# The lattice constant of titanium nitride with r2SCAN

In rock-salt TiN the atoms sit where symmetry puts them, so one length fixes the whole structure. It is set by a balance. Bonding between titanium 3d and nitrogen 2p states pulls the lattice together, helped by charge transfer and by the d electrons left at the Fermi level, and the repulsion of filled shells holds it apart. A functional has to describe covalent, ionic and metallic bonding at once, and a small bias in any of them shows directly in the length.

That is the reason for going straight to r2SCAN. LDA generally binds too strongly. PBE tends to correct this a little too far, and PBEsol, tuned to slowly varying densities, shortens the bonds again. All three judge the bonding from the density and at most its gradient. r2SCAN also uses the kinetic-energy density, which lets it tell a covalent bond from a metallic region. A hybrid would add exact exchange, which is costly and of doubtful benefit in a metal. For a two-atom cell r2SCAN should take minutes. PBEsol serves as a light check on how much the choice matters.

The measured values come from "Crystal orientation-dependent oxidation of epitaxial TiN films with tunable plasmonics" (2021, arXiv:2102.09126). Reciprocal space maps give layer spacings in different directions, and from these the cubic constant follows.

```
quantity, as the paper describes it       measured  unit  conditions  method                        source
a: cubic a, pristine (001)-oriented film  4.243     Å     –           XRD reciprocal space mapping  this paper
a: cubic a, pristine (111)-oriented film  4.244     Å     –           XRD reciprocal space mapping  this paper
```

Both films are about 120 nm thick and were grown without added oxygen on SrTiO₃, whose large mismatch lets the nitride relax; the authors detect no epitaxial strain. A third film of the same batch, (110)-oriented, gave 4.244 Å. The agreement within 0.001 Å shows how well the result repeats, not how accurate it is. The values also match the bulk figure that the paper cites, 4.244 Å, and the usual handbook value, recalled as 4.24 Å.

The r2SCAN calculation was done with VASP 6.6.1 and restarts from a cell that had already been relaxed.

Input file:

```
=== INCAR ===
PREC = Accurate
ENCUT = 600
EDIFF = 1E-7
ISMEAR = 1
SIGMA = 0.1
LREAL = False
LASPH = True
NELM = 80
ALGO = Normal
ISIF = 3
LWAVE = False
LCHARG = False
METAGGA = R2SCAN
LMIXTAU = True
IBRION = 2
NSW = 90
EDIFFG = -0.005
=== KPOINTS ===
regular mesh
0
Gamma
  16 16 16
=== POSCAR ===
TiN
1.0
    0.0000000000      2.1200743645      2.1200743645
    2.1200743645     -0.0000000000      2.1200743645
    2.1200743645      2.1200743645     -0.0000000000
  Ti              N
     1     1
Direct
     0.0000000000000000    0.0000000000000000    0.0000000000000000
     0.5000000000000000    0.5000000000000000    0.5000000000000000
=== PAW datasets ===
Ti_sv N (PBE set)
```

Command:

```
mpirun -np 1 vasp_std > vasp.out
```

What it prints ([...] marks what is left out):

```
--- OSZICAR ---
N       E                     dE             d eps       ncg     rms          rms(c)
[...]
DAV:  20    -0.260148878322E+02   -0.50157E-06   -0.38058E-08  1788   0.248E-03    0.734E-04
DAV:  21    -0.260148877907E+02    0.41483E-07   -0.17858E-08  1752   0.183E-03
   1 F= -.26014888E+02 E0= -.26014467E+02  d E =-.260149E+02
--- OUTCAR ---
The static configuration has the point symmetry O_h .
 Subroutine INISYM returns: Found 48 space group operations
 Found    145 irreducible k-points:
   k-points           NKPTS =    145   k-points in BZ     NKDIM =    145   number of bands    NBANDS=     12
[...]
  in kB        0.1316441      0.1316441      0.1316441     -0.0000000      0.0000000      0.0000000
  external PRESSURE =       0.1316441 kB  Pullay stress =       0.0000000 kB
[...]
 VOLUME and BASIS-vectors are now :
  energy-cutoff  :      600.00
  volume of cell :       19.06
      direct lattice vectors                 reciprocal lattice vectors
     0.000000000  2.120074365  2.120074365    -0.235840784  0.235840784  0.235840784
     2.120074365  0.000000000  2.120074365     0.235840784 -0.235840784  0.235840784
     2.120074365  2.120074365  0.000000000     0.235840784  0.235840784 -0.235840784
[...]
 POSITION                                       TOTAL-FORCE (eV/Angst)
      0.00000      0.00000      0.00000        -0.000000     -0.000000     -0.000000
      2.12007      2.12007      2.12007         0.000000      0.000000      0.000000
[...]
  FREE ENERGIE OF THE ION-ELECTRON SYSTEM (eV)
  free  energy   TOTEN  =       -26.0148877907 eV
  energy  without entropy=      -26.0136244839  energy(sigma->0) =      -26.01446669
[...]
 reached required accuracy - stopping structural energy minimisation
[...]
```

Time: 57 s of wall time (56 s of CPU time) on 1 MPI rank of Intel Xeon 6975P-C (Granite Rapids), shared host; peak memory 0.18 GiB.

`METAGGA = R2SCAN` selects the functional, and `ISIF = 3` lets the cell change. TiN is a metal, so the mesh is dense and the occupations are smeared; the energies with and without entropy differ by only about 1 meV, so the smearing does little harm. `Ti_sv` treats the titanium 3s and 3p electrons as valence, which leaves less to a frozen core made for PBE. The forces vanish by symmetry and prove nothing here. The line to check is the external pressure, 0.13 kB, far too small to matter in so stiff a crystal. The lattice constant is twice the 2.120074 Å in the direct lattice vectors.

The PBEsol run keeps the mesh, cutoff and datasets and changes the functional and the starting cell.

The input, as changes against the previous one (- removed, + added):

```diff
+INCAR: GGA = PS
-INCAR: LMIXTAU = T
-INCAR: METAGGA = R2SCAN
-POSCAR: 0.00000 2.12007 2.12007
-POSCAR: 2.12007 -0.00000 2.12007
-POSCAR: 2.12007 2.12007 -0.00000
+POSCAR: 0.00000 2.10294 2.10294
+POSCAR: 2.10294 0.00000 2.10294
+POSCAR: 2.10294 2.10294 -0.00000
```

Launched with:

```
mpirun -np 1 vasp_std > vasp.out
```

Output ([...] marks what is left out):

```
--- OSZICAR ---
N       E                     dE             d eps       ncg     rms          rms(c)
[...]
DAV:  16    -0.207817996228E+02    0.17229E-06   -0.37366E-07  3572   0.101E-02    0.658E-04
DAV:  17    -0.207817995971E+02    0.25611E-07   -0.10894E-08  1876   0.139E-03
   1 F= -.20781800E+02 E0= -.20781334E+02  d E =-.207818E+02
--- OUTCAR ---
The static configuration has the point symmetry O_h .
 Subroutine INISYM returns: Found 48 space group operations
 Found    145 irreducible k-points:
   k-points           NKPTS =    145   k-points in BZ     NKDIM =    145   number of bands    NBANDS=     12
[...]
  in kB       -0.4866259     -0.4866259     -0.4866259      0.0000000     -0.0000000      0.0000000
  external PRESSURE =      -0.4866259 kB  Pullay stress =       0.0000000 kB
[...]
 VOLUME and BASIS-vectors are now :
  energy-cutoff  :      600.00
  volume of cell :       18.60
      direct lattice vectors                 reciprocal lattice vectors
     0.000000000  2.102935476  2.102935476    -0.237762882  0.237762882  0.237762882
     2.102935476  0.000000000  2.102935476     0.237762882 -0.237762882  0.237762882
     2.102935476  2.102935476  0.000000000     0.237762882  0.237762882 -0.237762882
[...]
 POSITION                                       TOTAL-FORCE (eV/Angst)
      0.00000      0.00000      0.00000         0.000000      0.000000      0.000000
      2.10294      2.10294      2.10294         0.000000      0.000000     -0.000000
[...]
  FREE ENERGIE OF THE ION-ELECTRON SYSTEM (eV)
  free  energy   TOTEN  =       -20.7817995971 eV
  energy  without entropy=      -20.7804029232  energy(sigma->0) =      -20.78133404
[...]
 reached required accuracy - stopping structural energy minimisation
[...]
```

The run used 20 s of wall time (19 s of CPU time) on 1 MPI rank of Intel Xeon Platinum 8488C (Sapphire Rapids), shared host; peak memory 0.17 GiB.

Its lattice constant is read in the same way, from 2.102935 Å. For either functional, the first relaxation and this restart together took less than three CPU minutes. The restart took 56 s of CPU time with r2SCAN and 19 s with PBEsol. The processors differ, but a PBE restart with the same mesh and cutoff, on the same processor model as the r2SCAN run, took only 17 s, so r2SCAN is the dearer choice here, by roughly a factor of three.

Set against the two films, the results are these.

```
quantity                        unit  measured  r2SCAN: value, miss     PBEsol: value, miss
Lattice constant a, (001) film  Å     4.243     4.240, −0.003 (−0.1 %)  4.206, −0.037 (−0.9 %)
Lattice constant a, (111) film  Å     4.244     4.240, −0.004 (−0.1 %)  4.206, −0.038 (−0.9 %)
```

The choice of functional moves the lattice by 0.034 Å, much more than the films differ among themselves. PBEsol's value lies below even the paper's most oxidised film, at 4.216 Å, where oxygen is estimated to fill 42 % of the nitrogen sites.

The calculations, however, hold the nuclei still. Zero-point motion and warming to room temperature, presumably the temperature of the measurement, typically lengthen a lattice by 0.1 to 0.5 %, here roughly 0.004 to 0.02 Å. Adding this would carry r2SCAN from slightly short to anywhere between agreement and about 0.02 Å too long, while PBEsol would remain some 0.02 to 0.03 Å short. At the upper end the two would miss by about the same amount; anywhere below it r2SCAN stays the nearer. Spin–orbit coupling, also left out, should be negligible for atoms this light.

Six further calculations complete the picture.

```
quantity                                                            level                                                                           computed  measured      computed − measured
Lattice constant a, (001) film; Lattice constant a, (111) film (Å)  PBE, coarse k mesh, 300 eV, fewer-electron or softer datasets where they exist  4.245     4.243; 4.244  +0.002 (0.0 %); +0.001 (0.0 %)
                                                                    LDA                                                                             4.176                   −0.067 (−1.6 %); −0.068 (−1.6 %)
                                                                    PBE                                                                             4.249                   +0.006 (+0.1 %); +0.005 (+0.1 %)
                                                                    PBE+D3(BJ)                                                                      4.207                   −0.036 (−0.8 %); −0.037 (−0.9 %)
                                                                    RPBE                                                                            4.277                   +0.034 (+0.8 %); +0.033 (+0.8 %)
                                                                    AM05                                                                            4.202                   −0.041 (−1.0 %); −0.042 (−1.0 %)
```

The smallest raw miss belongs to PBE with an 8×8×8 mesh, a 300 eV cutoff and softer datasets where they exist. With the 16×16×16 mesh and 600 eV used for all the other levels, PBE moves 0.004 Å away from experiment, so that closeness owes something to the settings. Even so, PBE at these finer settings and r2SCAN differ by only 0.009 Å. The vibrational correction would lengthen both alike and leave r2SCAN the nearer by about that much. But the paper states no error for its lattice constants, and the exact composition of the films is uncertain, so these data do not firmly show that r2SCAN was worth choosing over PBE. LDA stays clearly short under any reasonable allowance, and RPBE, already too long, would get worse. The D3 correction shortens the PBE lattice by 0.042 Å, to about the PBEsol value, and AM05 comes out slightly shorter still.

Composition could also shift the comparison. The paper finds negligible oxygen in these films, but infers this from the lattice constant itself. Photoemission after etching independently looks like clean TiN, though a few per cent of oxygen or of missing nitrogen might escape notice. Either would be expected to shrink the film, so a perfect crystal would be slightly larger than the measured one, which would offset part of the vibrational correction. The larger doubt is the size of that correction. A quasi-harmonic phonon calculation for TiN would go far to show whether r2SCAN's static lattice is right or already too long, within what the uncertain composition allows.
